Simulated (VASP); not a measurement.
# CsH (Fm-3m) in VASP: notebook

Runs on CsH. Level: PBEsol. Tasks: single point, relaxation of cell and atoms.

Program: VASP 6.6.1. These are calculated values, not measurements. Logs are shortened: lines on timing, memory, paths and dates and some standing lists are left out, and cuts for length are marked.

## Step 1: The cell of the first run

The structure is cubic, space group Fm-3m (No. 225). Conventional cell: a = 6.250 Å, b = 6.250 Å, c = 6.250 Å, α = 90.00°, β = 90.00°, γ = 90.00°. Cs (site symmetry m-3m) has 6 H at 3.12 Å within 4.1 Å. H (site symmetry m-3m) has 6 Cs at 3.12 Å within 4.1 Å.

## Step 2: Single point, PBEsol

File INCAR:

```
SYSTEM = CsH
ALGO = Normal
EDIFF = 1E-6
ENCUT = 520
GGA = PS
ISIF = 2
ISMEAR = 0
LASPH = .TRUE.
LCHARG = .FALSE.
LREAL = .FALSE.
LWAVE = .FALSE.
NBANDS = 12
NELM = 100
PREC = Accurate
SIGMA = 0.01
```

File KPOINTS:

```
k-points
0
G
  8 8 8
  0 0 0
```

File POSCAR:

```
CsH
1.0
    0.0000000000      3.1247652684      3.1247652684
    3.1247652684      0.0000000000      3.1247652684
    3.1247652684      3.1247652684      0.0000000000
Cs H
1 1
Direct
    0.0000000000      0.0000000000      0.0000000000
    0.5000000000      0.5000000000      0.5000000000
```

Potentials or basis: VASP PAW PBE potentials, release 64 (Cs_sv, H).

Run with:

```
> cat potpaw_PBE.64/Cs_sv/POTCAR potpaw_PBE.64/H/POTCAR > POTCAR
> mpirun -np 1 vasp_std > vasp.out
```

OUTCAR:

```text
SYSTEM = CsH
   EDIFF = 1E-6
   ENCUT = 520
   GGA = PS
   ISIF = 2
   ISMEAR = 0
   LASPH = .TRUE.
   LREAL = .FALSE.
   NELM = 100
   PREC = Accurate

 ion  position               nearest neighbor table
   1  0.000  0.000  0.000-
   2  0.500  0.500  0.500-

  LATTYP: Found a face centered cubic cell.
 ALAT       =     6.2495305368

  Lattice vectors:

 A1 = (   0.0000000000,   3.1247652684,   3.1247652684)
 A2 = (   3.1247652684,   0.0000000000,   3.1247652684)
 A3 = (   3.1247652684,   3.1247652684,   0.0000000000)

Analysis of symmetry for initial positions (statically):
=====================================================================
 Subroutine PRICEL returns:
 Original cell was already a primitive cell.

 Routine SETGRP: Setting up the symmetry group for a
 face centered cubic supercell.

 Subroutine GETGRP returns: Found 48 space group operations
 (whereof 48 operations were pure point group operations)
 out of a pool of 48 trial point group operations.

The static configuration has the point symmetry O_h .

Analysis of symmetry for dynamics (positions and initial velocities):
=====================================================================
 Subroutine PRICEL returns:
 Original cell was already a primitive cell.

 Routine SETGRP: Setting up the symmetry group for a
 face centered cubic supercell.

 Subroutine GETGRP returns: Found 48 space group operations
 (whereof 48 operations were pure point group operations)
 out of a pool of 48 trial point group operations.

The dynamic configuration has the point symmetry O_h .

 Subroutine INISYM returns: Found 48 space group operations
 (whereof 48 operations are pure point group operations),
 and found     1 'primitive' translations

----------------------------------------------------------------------------------------

                                     Primitive cell

  volume of cell :      61.0214

  direct lattice vectors                    reciprocal lattice vectors
     0.000000000  3.124765268  3.124765268    -0.160012019  0.160012019  0.160012019
     3.124765268  0.000000000  3.124765268     0.160012019 -0.160012019  0.160012019
     3.124765268  3.124765268  0.000000000     0.160012019  0.160012019 -0.160012019

  length of vectors
     4.419085422  4.419085422  4.419085422     0.277148947  0.277148947  0.277148947

  position of ions in fractional coordinates (direct lattice)
     0.000000000  0.000000000  0.000000000
     0.500000000  0.500000000  0.500000000

  ion indices of the primitive-cell ions
   primitive index   ion index
                 1           1
                 2           2

----------------------------------------------------------------------------------------

 KPOINTS: k-points

Automatic generation of k-mesh.
 Grid dimensions read from file:
 generate k-points for:    8    8    8

 Generating k-lattice:

  Cartesian coordinates                     Fractional coordinates (reciprocal lattice)
    -0.020001502  0.020001502  0.020001502     0.125000000  0.000000000  0.000000000
     0.020001502 -0.020001502  0.020001502     0.000000000  0.125000000  0.000000000
     0.020001502  0.020001502 -0.020001502     0.000000000  0.000000000  0.125000000

  Length of vectors
     0.034643618  0.034643618  0.034643618

  Shift w.r.t. Gamma in fractional coordinates (k-lattice)
     0.000000000  0.000000000  0.000000000

 Subroutine IBZKPT returns following result:
 ===========================================

 Found     29 irreducible k-points:

 Following reciprocal coordinates:
            Coordinates               Weight
  0.000000  0.000000  0.000000      1.000000
  0.125000  0.000000  0.000000      8.000000
  0.250000  0.000000  0.000000      8.000000
  0.375000  0.000000  0.000000      8.000000
  0.500000  0.000000  0.000000      4.000000
  0.125000  0.125000  0.000000      6.000000
[... 16 lines left out ...]
  0.500000  0.250000  0.125000     48.000000
 -0.375000  0.250000  0.125000     24.000000
 [... further k-points ...]
   k-points           NKPTS =     29   k-points in BZ     NKDIM =     29   number of bands    NBANDS=     12
   number of dos      NEDOS =    301   number of ions     NIONS =      2
   total plane-waves  NPLWV =  46656
   dimension x,y,z NGX =    36 NGY =   36 NGZ =   36
   dimension x,y,z NGXF=    72 NGYF=   72 NGZF=   72
   ions per type =               1   1
   NGX,Y,Z   is equivalent  to a cutoff of  13.54, 13.54, 13.54 a.u.
   NGXF,Y,Z  is equivalent  to a cutoff of  27.09, 27.09, 27.09 a.u.
 SYSTEM =  CsH
   PREC   = accura    normal or accurate (medium, high low for compatibility)
   ISTART =      0    job   : 0-new  1-cont  2-samecut
   ICHARG =      2    charge: 1-file 2-atom 10-const
   ISPIN  =      1    spin polarized calculation?
   LNONCOLLINEAR =      F non collinear calculations
   LSORBIT =      F    spin-orbit coupling
   LASPH  =      T    aspherical Exc in radial PAW
   ENCUT  =  520.0 eV  38.22 Ry    6.18 a.u.   8.22  8.22  8.22*2*pi/ulx,y,z
   NELM   =    100;   NELMIN=  2; NELMDL= -5     # of ELM steps
   EDIFF  = 0.1E-05   stopping-criterion for ELM
   LREAL  =      F    real-space projection
   EDIFFG = 0.1E-04   stopping-criterion for IOM
   NSW    =      0    number of steps for IOM
   IBRION =     -1    ionic relax: 0-MD 1-quasi-New 2-CG
   NFREE  =      0    steps in history (QN), initial steepest desc. (CG)
   ISIF   =      2    stress and relaxation
   ISYM   =      2    0-nonsym 1-usesym 2-fastsym
   POTIM  = 0.5000    time-step for ionic-motion
   TEBEG  =    0.0;   TEEND  =   0.0 temperature during run
   PSTRESS=    0.0 pullay stress
   NELECT =      10.0000    total number of electrons
   NUPDOWN=      -1.0000    fix difference up-down
   EMIN   =  10.00;   EMAX   =-10.00  energy-range for DOS
   EFERMI =   0.00;   METHOD = LEGACY
   ISMEAR =     0;   SIGMA  =   0.01  broadening in eV -4-tet -1-fermi 0-gaus
   EFERMI_NEDOS =   21; number of points for ismear=-14 and -15
   IALGO  =     38    algorithm
   IMIX   =      4    mixing-type and parameters
     AMIX     =   0.40;   BMIX     =  1.00
     AMIX_MAG =   1.60;   BMIX_MAG =  1.00
  volume/ion in A,a.u.               =      30.51       205.90
  Fermi-wavevector in a.u.,A,eV,Ry     =   0.895875  1.692958 10.919928  0.802592
  Thomas-Fermi vector in A             =   2.018262
   LORBIT       =      0    0 simple, 1 ext, 2 COOP (PROOUT), +10 PAW based schemes
   GGA     = PS    functional components
   LHFCALC =     F    Hartree Fock is set to
   AEXX    =    0.0000 exact exchange contribution
   IVDW    =     0    specifies the selected vdW correction
   LEPSILON=     F    determine dielectric tensor
   LRPA    =     F    only Hartree local field effects (RPA)
 non-spin polarized calculation
 Gauss-broadening in eV      SIGMA  =   0.01
  energy-cutoff  :      520.00
  volume of cell :       61.02
 maximum number of plane-waves:      1676
 NGX is ok and might be reduce to    36
   NGX = 17   NGY = 17   NGZ = 17

 number of electron      10.0000000 magnetization

 Free energy of the ion-electron system (eV)
  ---------------------------------------------------
  ext. energy  EPLUGINS =         0.00000000
  ---------------------------------------------------
  free energy    TOTEN  =        -4.58870087 eV

  energy without entropy =       -4.58870087  energy(sigma->0) =       -4.58870087

 E-fermi :   0.4070     XC(G=0):  -7.6337

 val. band max:        0.3572963385   @ k =   0.5000   0.0000   0.0000
 cond. band min:       2.3973790553   @ k =   0.5000   0.0000   0.0000
 fundamental gap:      2.0400827168
 Fermi energy:         0.4069862420

 k-point     1 :       0.0000    0.0000    0.0000
  band No.  band energies     occupation
      1     -21.1354      2.00000
      2      -7.5080      2.00000
      3      -7.5080      2.00000
      4      -7.5080      2.00000
      5      -1.5676      2.00000
      6       5.4651      0.00000
      7       5.4651      0.00000
      8       5.4651      0.00000
      9       6.3651      0.00000
     10       7.3555      0.00000
     11       7.3555      0.00000
     12       9.1788      0.00000

 k-point     2 :       0.1250    0.0000    0.0000
  band No.  band energies     occupation
      1     -21.1210      2.00000
      2      -7.6808      2.00000
      3      -7.5246      2.00000
      4      -7.5246      2.00000
      5      -1.2980      2.00000
      6       4.9528      0.00000
      7       5.5871      0.00000
      8       5.5871      0.00000
      9       6.1438      0.00000
     10       7.0039      0.00000
     11       7.0039      0.00000
     12       9.8894      0.00000

 k-point     3 :       0.2500    0.0000    0.0000
  band No.  band energies     occupation
      1     -21.0860      2.00000
      2      -8.0557      2.00000
      3      -7.5640      2.00000
      4      -7.5640      2.00000
      5      -0.6625      2.00000
      6       3.8357      0.00000
      7       5.5014      0.00000
      8       5.5014      0.00000
      9       6.3039      0.00000
     10       7.0959      0.00000
     11       7.0959      0.00000
     12      11.4546      0.00000
[... 286 lines left out ...]
 k-point    23 :       0.5000    0.2500    0.1250
  band No.  band energies     occupation
      1     -21.0314      2.00000
      2      -8.2944      2.00000
      3      -7.8440      2.00000
      4      -7.6733      2.00000
      5      -0.2202      2.00000
      6       3.4764      0.00000
      7       4.4846      0.00000
      8       5.7687      0.00000
      9       7.2281      0.00000
     10       8.2641      0.00000
     11       9.3738      0.00000
     12      10.4263      0.00000

 k-point    24 :      -0.3750    0.2500    0.1250
  band No.  band energies     occupation
      1     -21.0195      2.00000
      2      -8.3643      2.00000
      3      -7.8748      2.00000
      4      -7.7028      2.00000
      5      -0.1154      2.00000
      6       3.2378      0.00000
      7       4.7720      0.00000
      8       5.6592      0.00000
      9       7.8697      0.00000
     10       8.0665      0.00000
     11       9.6759      0.00000
     12       9.8831      0.00000

 [... further k-points ...]

------------------------ aborting loop because EDIFF is reached ----------------------------------------

  FORCE on cell =-STRESS in cart. coord.  units (eV):
  Direction    XX          YY          ZZ          XY          YZ          ZX
  --------------------------------------------------------------------------------------
  -------------------------------------------------------------------------------------
  Total        0.0202674      0.0202674      0.0202674      0.0000000     -0.0000000      0.0000000
  in kB        0.5321402      0.5321402      0.5321402      0.0000000     -0.0000000      0.0000000
  external PRESSURE =       0.5321402 kB  Pullay stress =       0.0000000 kB

 VOLUME and BASIS-vectors are now :
 -----------------------------------------------------------------------------
  energy-cutoff  :      520.00
  volume of cell :       61.02
      direct lattice vectors                 reciprocal lattice vectors
     0.000000000  3.124765268  3.124765268    -0.160012019  0.160012019  0.160012019
     3.124765268  0.000000000  3.124765268     0.160012019 -0.160012019  0.160012019
     3.124765268  3.124765268  0.000000000     0.160012019  0.160012019 -0.160012019

 POSITION                                       TOTAL-FORCE (eV/Angst)
 -----------------------------------------------------------------------------------
      0.00000      0.00000      0.00000        -0.000000      0.000000     -0.000000
      3.12477      3.12477      3.12477         0.000000      0.000000      0.000000
 -----------------------------------------------------------------------------------
    total drift:                               -0.000000      0.000000      0.000000

  FREE ENERGIE OF THE ION-ELECTRON SYSTEM (eV)
  ---------------------------------------------------
  free  energy   TOTEN  =        -4.5887008710 eV

  energy  without entropy=       -4.5887008710  energy(sigma->0) =       -4.58870087
```

Wall time 40 s (1 thread of Intel Xeon 8259CL, shared host); peak memory 0.2 GiB.

Results:

```
Free energy            : -4.5887 eV
Pressure               : 0.1 GPa
Band gap on the k mesh : 2.04 eV
```

Caveat: the PAW data sets were made with another functional, which shifts forces and pressure a little; spin-orbit coupling is left out, which moves the levels of the heavy elements. A k mesh can miss the band edges.

[end of part 1 of 2]
